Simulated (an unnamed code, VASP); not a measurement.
# MoP: VASP beside the unnamed code

Aim: how closely do two programs agree when they are given the same cell, functional and k mesh? The cell is taken from a series of runs on this material, whose earlier steps may have relaxed, scaled, displaced or heated it; both programs get it as it stands.

Method: plane waves, with VASP 6.6.1 beside it; LDA, in the unnamed code.

### 1. The structure

Symmetry: P-6m2, No. 187, hexagonal system. Conventional cell: a = 3.191 Å, b = 3.191 Å, c = 3.157 Å, α = 90.00°, β = 90.00°, γ = 120.00°. Nearest to Mo lie 6 P at 2.43 Å. Nearest to P lie 6 Mo at 2.43 Å. Farther neighbours are not listed.

### 2. VASP: zone-centre phonons, LDA

Second derivatives magnify differences that forces hide, and they need a tight electronic threshold.

Lines of VASP's logs that name or quote its potential files are left out.

INCAR reads:

```
SYSTEM = MoP
PREC = Accurate
ENCUT = 500
EDIFF = 1E-08
NELM = 120
ISMEAR = 1
SIGMA = 0.2
LREAL = .FALSE.
ALGO = Normal
GGA = PW92
NBANDS = 15
LASPH = .TRUE.
LORBIT = 11
LWAVE = .FALSE.
LCHARG = .FALSE.
ISIF = 2
IBRION = 8
GGA_COMPAT = .FALSE.
KPAR = 2
```

POSCAR reads:

```
MoP
1.0
    3.1910927298      0.0000000000      0.0000000000
   -1.5955463649      2.7635673699      0.0000000000
    0.0000000000      0.0000000000      3.1566448602
Mo P
1 1
Direct
    0.0000000000      0.0000000000      0.0000000000
    0.3333333333      0.6666666667      0.5000000000
```

KPOINTS reads:

```
Automatic mesh
0
Gamma
15 15 16
0 0 0
```

PAW data sets: Mo_sv and P (LDA family, release 64).

Launch:

```bash
> mpirun -np 2 vasp_std
```

Numbers of over 12 decimals in the logs are rounded to 6 here.

Log:

```text
[banner, memory and clock lines left out]
running    2 mpi-ranks, on    1 nodes
 distrk:  each k-point on    1 cores,    2 groups
 distr:  one band on    1 cores,    1 groups

 POSCAR found type information on POSCAR MoP
 POSCAR found :  2 types and       2 ions
|                                                                             |
|               ----> ADVICE to this user running VASP <----                  |
|                                                                             |
|     You enforced a specific xc type in the INCAR file but a different       |
|     [... a line on the potential file left out ...]
|     I HOPE YOU KNOW WHAT YOU ARE DOING!                                     |
|                                                                             |

 LDA part: xc-table for (Slater(with rela. corr.)+PW92), standard interpolation
 POSCAR, INCAR and KPOINTS ok, starting setup
 FFT: planning ... GRIDC
 FFT: planning ... GRID_SOFT
 FFT: planning ... GRID
 WAVECAR not read
 entering main loop
       N       E                     dE             d eps       ncg     rms          rms(c)
DAV:   1     0.123002094040E+03    0.12300E+03   -0.96772E+03  7290   0.118E+03
DAV:   2    -0.179268570759E+02   -0.14093E+03   -0.13768E+03  8634   0.336E+02
DAV:   3    -0.207045125669E+02   -0.27777E+01   -0.27524E+01  8739   0.459E+01
DAV:   4    -0.207183095811E+02   -0.13797E-01   -0.13795E-01  8893   0.360E+00
DAV:   5    -0.207184216607E+02   -0.11208E-03   -0.11208E-03  8942   0.314E-01    0.238E+01
DAV:   6    -0.197743515989E+02    0.94407E+00   -0.38687E+00  8123   0.178E+01    0.540E+00
DAV:   7    -0.197307335811E+02    0.43618E-01   -0.18756E-01  7570   0.422E+00    0.440E+00
DAV:   8    -0.197153852696E+02    0.15348E-01   -0.34578E-02  9320   0.138E+00    0.575E-01
DAV:   9    -0.197151291259E+02    0.25614E-03   -0.89759E-04  7969   0.248E-01    0.218E-01
DAV:  10    -0.197150866134E+02    0.42513E-04   -0.20896E-04  9201   0.140E-01    0.353E-02
DAV:  11    -0.197150856402E+02    0.97317E-06   -0.80579E-06  7941   0.281E-02    0.144E-02
DAV:  12    -0.197150856642E+02   -0.24001E-07   -0.34283E-07  9306   0.502E-03    0.148E-03
DAV:  13    -0.197150856592E+02    0.50004E-08   -0.16432E-08  7299   0.117E-03
   1 F= -.19715086E+02 E0= -.19714886E+02  d E =-.597782E-03
 Linear response reoptimize wavefunctions to high precision
DAV:   1    -0.197150856587E+02    0.57071E-09   -0.20022E-09  6790   0.385E-04
DAV:   2    -0.197150856586E+02    0.72760E-11   -0.13250E-10  4037   0.110E-04
 Linear response DOF=           4
 Linear response progress:
  Degree of freedom:   1/  4
       N       E                     dE             d eps       ncg     rms          rms(c)
RMM:   1    -0.851102998135E+00   -0.85110E+00    0.24332E-01 32186   0.308E+01
RMM:   2    -0.673767605549E+00    0.17734E+00   -0.26099E-01 43996   0.432E+00    0.183E-01
RMM:   3    -0.677762259942E+00   -0.39947E-02   -0.18673E-02 57172   0.100E+00    0.996E-02
RMM:   4    -0.677079517292E+00    0.68274E-03   -0.45014E-04 67407   0.181E-01    0.422E-02
RMM:   5    -0.676898118863E+00    0.18140E-03   -0.44486E-05 68463   0.440E-02    0.771E-03
RMM:   6    -0.676960310236E+00   -0.62191E-04   -0.62202E-06 63150   0.146E-02    0.151E-03
RMM:   7    -0.676975541015E+00   -0.15231E-04   -0.23406E-06 69073   0.477E-03    0.616E-04
RMM:   8    -0.676976890575E+00   -0.13496E-05   -0.69509E-07 66068   0.177E-03    0.917E-05
RMM:   9    -0.676977657500E+00   -0.76692E-06   -0.42740E-07 68605   0.713E-04    0.358E-05
RMM:  10    -0.676978424378E+00   -0.76688E-06   -0.19278E-07 65496   0.324E-04    0.112E-05
RMM:  11    -0.676978616623E+00   -0.19224E-06   -0.73833E-08 69049   0.143E-04    0.582E-06
RMM:  12    -0.676978560996E+00    0.55627E-07   -0.34233E-08 71197   0.652E-05    0.181E-06
RMM:  13    -0.676978585039E+00   -0.24043E-07   -0.18176E-08 66142   0.327E-05    0.156E-06
RMM:  14    -0.676978641915E+00   -0.56876E-07   -0.10918E-08 60976   0.208E-05    0.615E-07
RMM:  15    -0.676978647895E+00   -0.59806E-08   -0.31827E-09 61210   0.101E-05    0.177E-07
 first order change of Fermi-energy  -0.15466E-03
 force on displaced ion       1 direction 1 : -14.836  -0.001   0.000
 Linear response progress:
  Degree of freedom:   2/  4
       N       E                     dE             d eps       ncg     rms          rms(c)
RMM:   1    -0.874153646283E+00   -0.87415E+00    0.22941E-01 12159   0.308E+01
RMM:   2    -0.694883019939E+00    0.17927E+00   -0.24950E-01 16615   0.395E+00    0.162E-01
RMM:   3    -0.699513450874E+00   -0.46304E-02   -0.18378E-02 20283   0.884E-01    0.887E-02
RMM:   4    -0.698869991379E+00    0.64346E-03   -0.39292E-04 22196   0.165E-01    0.315E-02
RMM:   5    -0.698704788737E+00    0.16520E-03   -0.37995E-05 23826   0.374E-02    0.126E-02
RMM:   6    -0.698681138135E+00    0.23651E-04   -0.57608E-06 23127   0.124E-02    0.149E-03
RMM:   7    -0.698693774930E+00   -0.12637E-04   -0.66312E-07 23266   0.411E-03    0.490E-04
RMM:   8    -0.698702010032E+00   -0.82351E-05   -0.19269E-07 23114   0.145E-03    0.197E-04
RMM:   9    -0.698704952530E+00   -0.29425E-05   -0.56930E-08 23360   0.591E-04    0.837E-05
RMM:  10    -0.698703554098E+00    0.13984E-05   -0.41411E-08 23329   0.300E-04    0.169E-05
RMM:  11    -0.698703838654E+00   -0.28456E-06   -0.19819E-08 22716   0.112E-04    0.892E-06
RMM:  12    -0.698703829867E+00    0.87873E-08   -0.10039E-08 24253   0.545E-05    0.253E-06
 first order change of Fermi-energy   0.12589E-02
 force on displaced ion       1 direction 3 :   0.000  -0.000 -14.951
 Linear response progress:
  Degree of freedom:   3/  4
       N       E                     dE             d eps       ncg     rms          rms(c)
RMM:   1    -0.518966785281E-01   -0.51897E-01   -0.46406E-02 73960   0.149E+00
RMM:   2    -0.426548273725E-01    0.92419E-02   -0.36101E-03 48231   0.385E-01    0.141E-01
RMM:   3    -0.428972197362E-01   -0.24239E-03   -0.19970E-04 47826   0.844E-02    0.761E-02
RMM:   4    -0.431787070030E-01   -0.28149E-03   -0.10682E-04 49793   0.545E-02    0.156E-02
RMM:   5    -0.431632147584E-01    0.15492E-04   -0.53002E-06 50141   0.138E-02    0.355E-03
RMM:   6    -0.431607487837E-01    0.24660E-05    0.32526E-08 51993   0.264E-03    0.223E-03
RMM:   7    -0.431621539618E-01   -0.14052E-05    0.40843E-07 49791   0.108E-03    0.329E-04
RMM:   8    -0.431619441449E-01    0.20982E-06    0.17898E-08 54897   0.248E-04    0.155E-04
RMM:   9    -0.431620189369E-01   -0.74792E-07   -0.32220E-08 50979   0.665E-05    0.112E-05
RMM:  10    -0.431619985897E-01    0.20347E-07    0.65823E-09 51125   0.197E-05    0.322E-06
RMM:  11    -0.431619722836E-01    0.26306E-07   -0.50808E-09 51769   0.724E-06    0.890E-07
RMM:  12    -0.431619720204E-01    0.26323E-09   -0.15458E-09 37170   0.204E-06    0.431E-07
 first order change of Fermi-energy   0.45313E-04
 force on displaced ion       2 direction 1 : -14.847  -0.000   0.000
 Linear response progress:
  Degree of freedom:   4/  4
       N       E                     dE             d eps       ncg     rms          rms(c)
RMM:   1    -0.584439447070E-01   -0.58444E-01   -0.33662E-02 26472   0.171E+00
RMM:   2    -0.488109302725E-01    0.96330E-02   -0.41180E-03 17771   0.410E-01    0.129E-01
RMM:   3    -0.490009809887E-01   -0.19005E-03   -0.57111E-04 17254   0.131E-01    0.570E-02
RMM:   4    -0.493199308271E-01   -0.31895E-03   -0.20220E-04 18502   0.783E-02    0.157E-02
RMM:   5    -0.493242865192E-01   -0.43557E-05   -0.82574E-06 18373   0.245E-02    0.511E-03
RMM:   6    -0.493350646344E-01   -0.10778E-04   -0.44114E-07 18924   0.507E-03    0.341E-03
RMM:   7    -0.493360171506E-01   -0.95252E-06   -0.74874E-08 18194   0.175E-03    0.456E-04
RMM:   8    -0.493371378679E-01   -0.11207E-05   -0.10038E-08 18675   0.367E-04    0.243E-04
RMM:   9    -0.493375473978E-01   -0.40953E-06    0.35043E-09 19963   0.135E-04    0.802E-05
RMM:  10    -0.493375798894E-01   -0.32492E-07    0.14866E-08 19886   0.319E-05    0.133E-05
RMM:  11    -0.493375663478E-01    0.13542E-07    0.21679E-08 19288   0.117E-05    0.186E-06
RMM:  12    -0.493375759692E-01   -0.96213E-08    0.49797E-09 18289   0.374E-06    0.462E-07
 first order change of Fermi-energy  -0.56399E-03
 force on displaced ion       2 direction 3 :   0.000  -0.000 -14.948
 Linear response finished
```

OUTCAR, selected parts (step 2):

```text
ion  position               nearest neighbor table
   1  0.000  0.000  0.000-   2 2.43   2 2.43   2 2.43   2 2.43   2 2.43   2 2.43
   2  0.333  0.667  0.500-   1 2.43   1 2.43   1 2.43   1 2.43   1 2.43   1 2.43

  LATTYP: Found a hexagonal cell.
 ALAT       =     3.1910927298
 C/A-ratio  =     0.9892049926

 Subroutine GETGRP returns: Found 12 space group operations
 (whereof 12 operations were pure point group operations)

The static configuration has the point symmetry D_3h.

 Found    243 irreducible k-points:

   k-points           NKPTS =    243   k-points in BZ     NKDIM =    243   number of bands    NBANDS=     15

   dimension x,y,z NGX =    24 NGY =   24 NGZ =   24
   dimension x,y,z NGXF=    48 NGYF=   48 NGZF=   48

   ENCUT  =  500.0 eV  36.75 Ry    6.06 a.u.   5.82  5.82  5.76*2*pi/ulx,y,z

   NELECT =      19.0000    total number of electrons

 k-points in reciprocal lattice and weights: Automatic mesh
   0.00000000  0.00000000  0.00000000       0.000
   0.06666667  0.00000000  0.00000000       0.002
   0.13333333  0.00000000  0.00000000       0.002
   0.20000000  0.00000000  0.00000000       0.002
   0.26666667  0.00000000  0.00000000       0.002
   0.33333333  0.00000000  0.00000000       0.002
   0.40000000  0.00000000  0.00000000       0.002
   0.46666667  0.00000000  0.00000000       0.002
   0.06666667  0.06666667  0.00000000       0.002
[...]
0.33333333  0.26666667  0.50000000       0.003
   0.33333333  0.33333333  0.50000000       0.001

 average (electrostatic) potential at core
       1 -69.5201       2 -77.9226

  Total        0.0614094      0.0614094      0.0747528      0.0000000     -0.0000000      0.0000000
  in kB        3.5343545      3.5343545      4.3023222      0.0000000     -0.0000000      0.0000000
  external PRESSURE =       3.7903438 kB  Pullay stress =       0.0000000 kB

  energy-cutoff  :      500.00
  volume of cell :       27.84
      direct lattice vectors                 reciprocal lattice vectors
     3.191092730  0.000000000  0.000000000     0.313372279  0.180925569  0.000000000
    -1.595546365  2.763567370  0.000000000     0.000000000  0.361851139  0.000000000
     0.000000000  0.000000000  3.156644860     0.000000000  0.000000000  0.316792051

 POSITION                                       TOTAL-FORCE (eV/Angst)
 -----------------------------------------------------------------------------------
      0.00000      0.00000      0.00000        -0.000000      0.000000      0.000000
     -0.00000      1.84238      1.57832         0.000000     -0.000000      0.000000
 -----------------------------------------------------------------------------------
    total drift:                               -0.000000      0.000000      0.000000

 Eigenvectors and eigenvalues of the dynamical matrix
 ----------------------------------------------------

   1 f  =   12.491212 THz    78.484597 2PiTHz  416.661968 cm-1    51.659477 meV
             X         Y         Z           dx          dy          dz
      0.000000  0.000000  0.000000     0.000000    0.000000   -0.494059
     -0.000000  1.842378  1.578322    -0.000000    0.000000    0.869429

   2 f  =   12.447760 THz    78.211583 2PiTHz  415.212581 cm-1    51.479776 meV
             X         Y         Z           dx          dy          dz
      0.000000  0.000000  0.000000    -0.000000   -0.493873    0.000000
     -0.000000  1.842378  1.578322    -0.000000    0.869534    0.000000

   3 f  =   12.447760 THz    78.211583 2PiTHz  415.212581 cm-1    51.479776 meV
             X         Y         Z           dx          dy          dz
      0.000000  0.000000  0.000000     0.493873    0.000000    0.000000
     -0.000000  1.842378  1.578322    -0.869534    0.000000    0.000000

   4 f/i=    0.000566 THz     0.003554 2PiTHz    0.018867 cm-1     0.002339 meV
             X         Y         Z           dx          dy          dz
      0.000000  0.000000  0.000000    -0.000000    0.000000    0.869429
     -0.000000  1.842378  1.578322     0.000000    0.000000    0.494059

   5 f/i=    0.002094 THz     0.013157 2PiTHz    0.069848 cm-1     0.008660 meV
             X         Y         Z           dx          dy          dz
      0.000000  0.000000  0.000000     0.833222    0.248659    0.000000
     -0.000000  1.842378  1.578322     0.473249    0.141232    0.000000

   6 f/i=    0.002094 THz     0.013157 2PiTHz    0.069848 cm-1     0.008660 meV
             X         Y         Z           dx          dy          dz
      0.000000  0.000000  0.000000    -0.248659    0.833222   -0.000000
     -0.000000  1.842378  1.578322    -0.141232    0.473249    0.000000

 ELASTIC MODULI CONTR FROM IONIC RELAXATION (kBar)
 Direction    XX          YY          ZZ          XY          YZ          ZX
 --------------------------------------------------------------------------------
 XX        -221.1330    221.1330      0.0000     -0.0000      0.0000      0.0000
 YY         221.1330   -221.1330      0.0000      0.0000      0.0000      0.0000
 ZZ           0.0000      0.0000      0.0000      0.0000      0.0000      0.0000
 XY          -0.0000      0.0000      0.0000   -221.1330      0.0000      0.0000
 YZ           0.0000      0.0000      0.0000      0.0000      0.0000      0.0000
 ZX           0.0000      0.0000      0.0000      0.0000      0.0000      0.0000
 --------------------------------------------------------------------------------
```

[end of part 1 of 2]

[Lines on the potential files, build, host, timing and source positions are cut from VASP's logs without a mark.]

[Logs are printed without paths, hosts, clocks, repeated set-up lines and the standing remarks that a program may print on its own settings, such as how far it seeks lower states.]

[Hosts, paths, dates, database ids (printed as entryN), source tags and the programs' standing remarks are cut or masked in the printed files.]

[VASP runs that did not converge can be left out without a line of their own.]
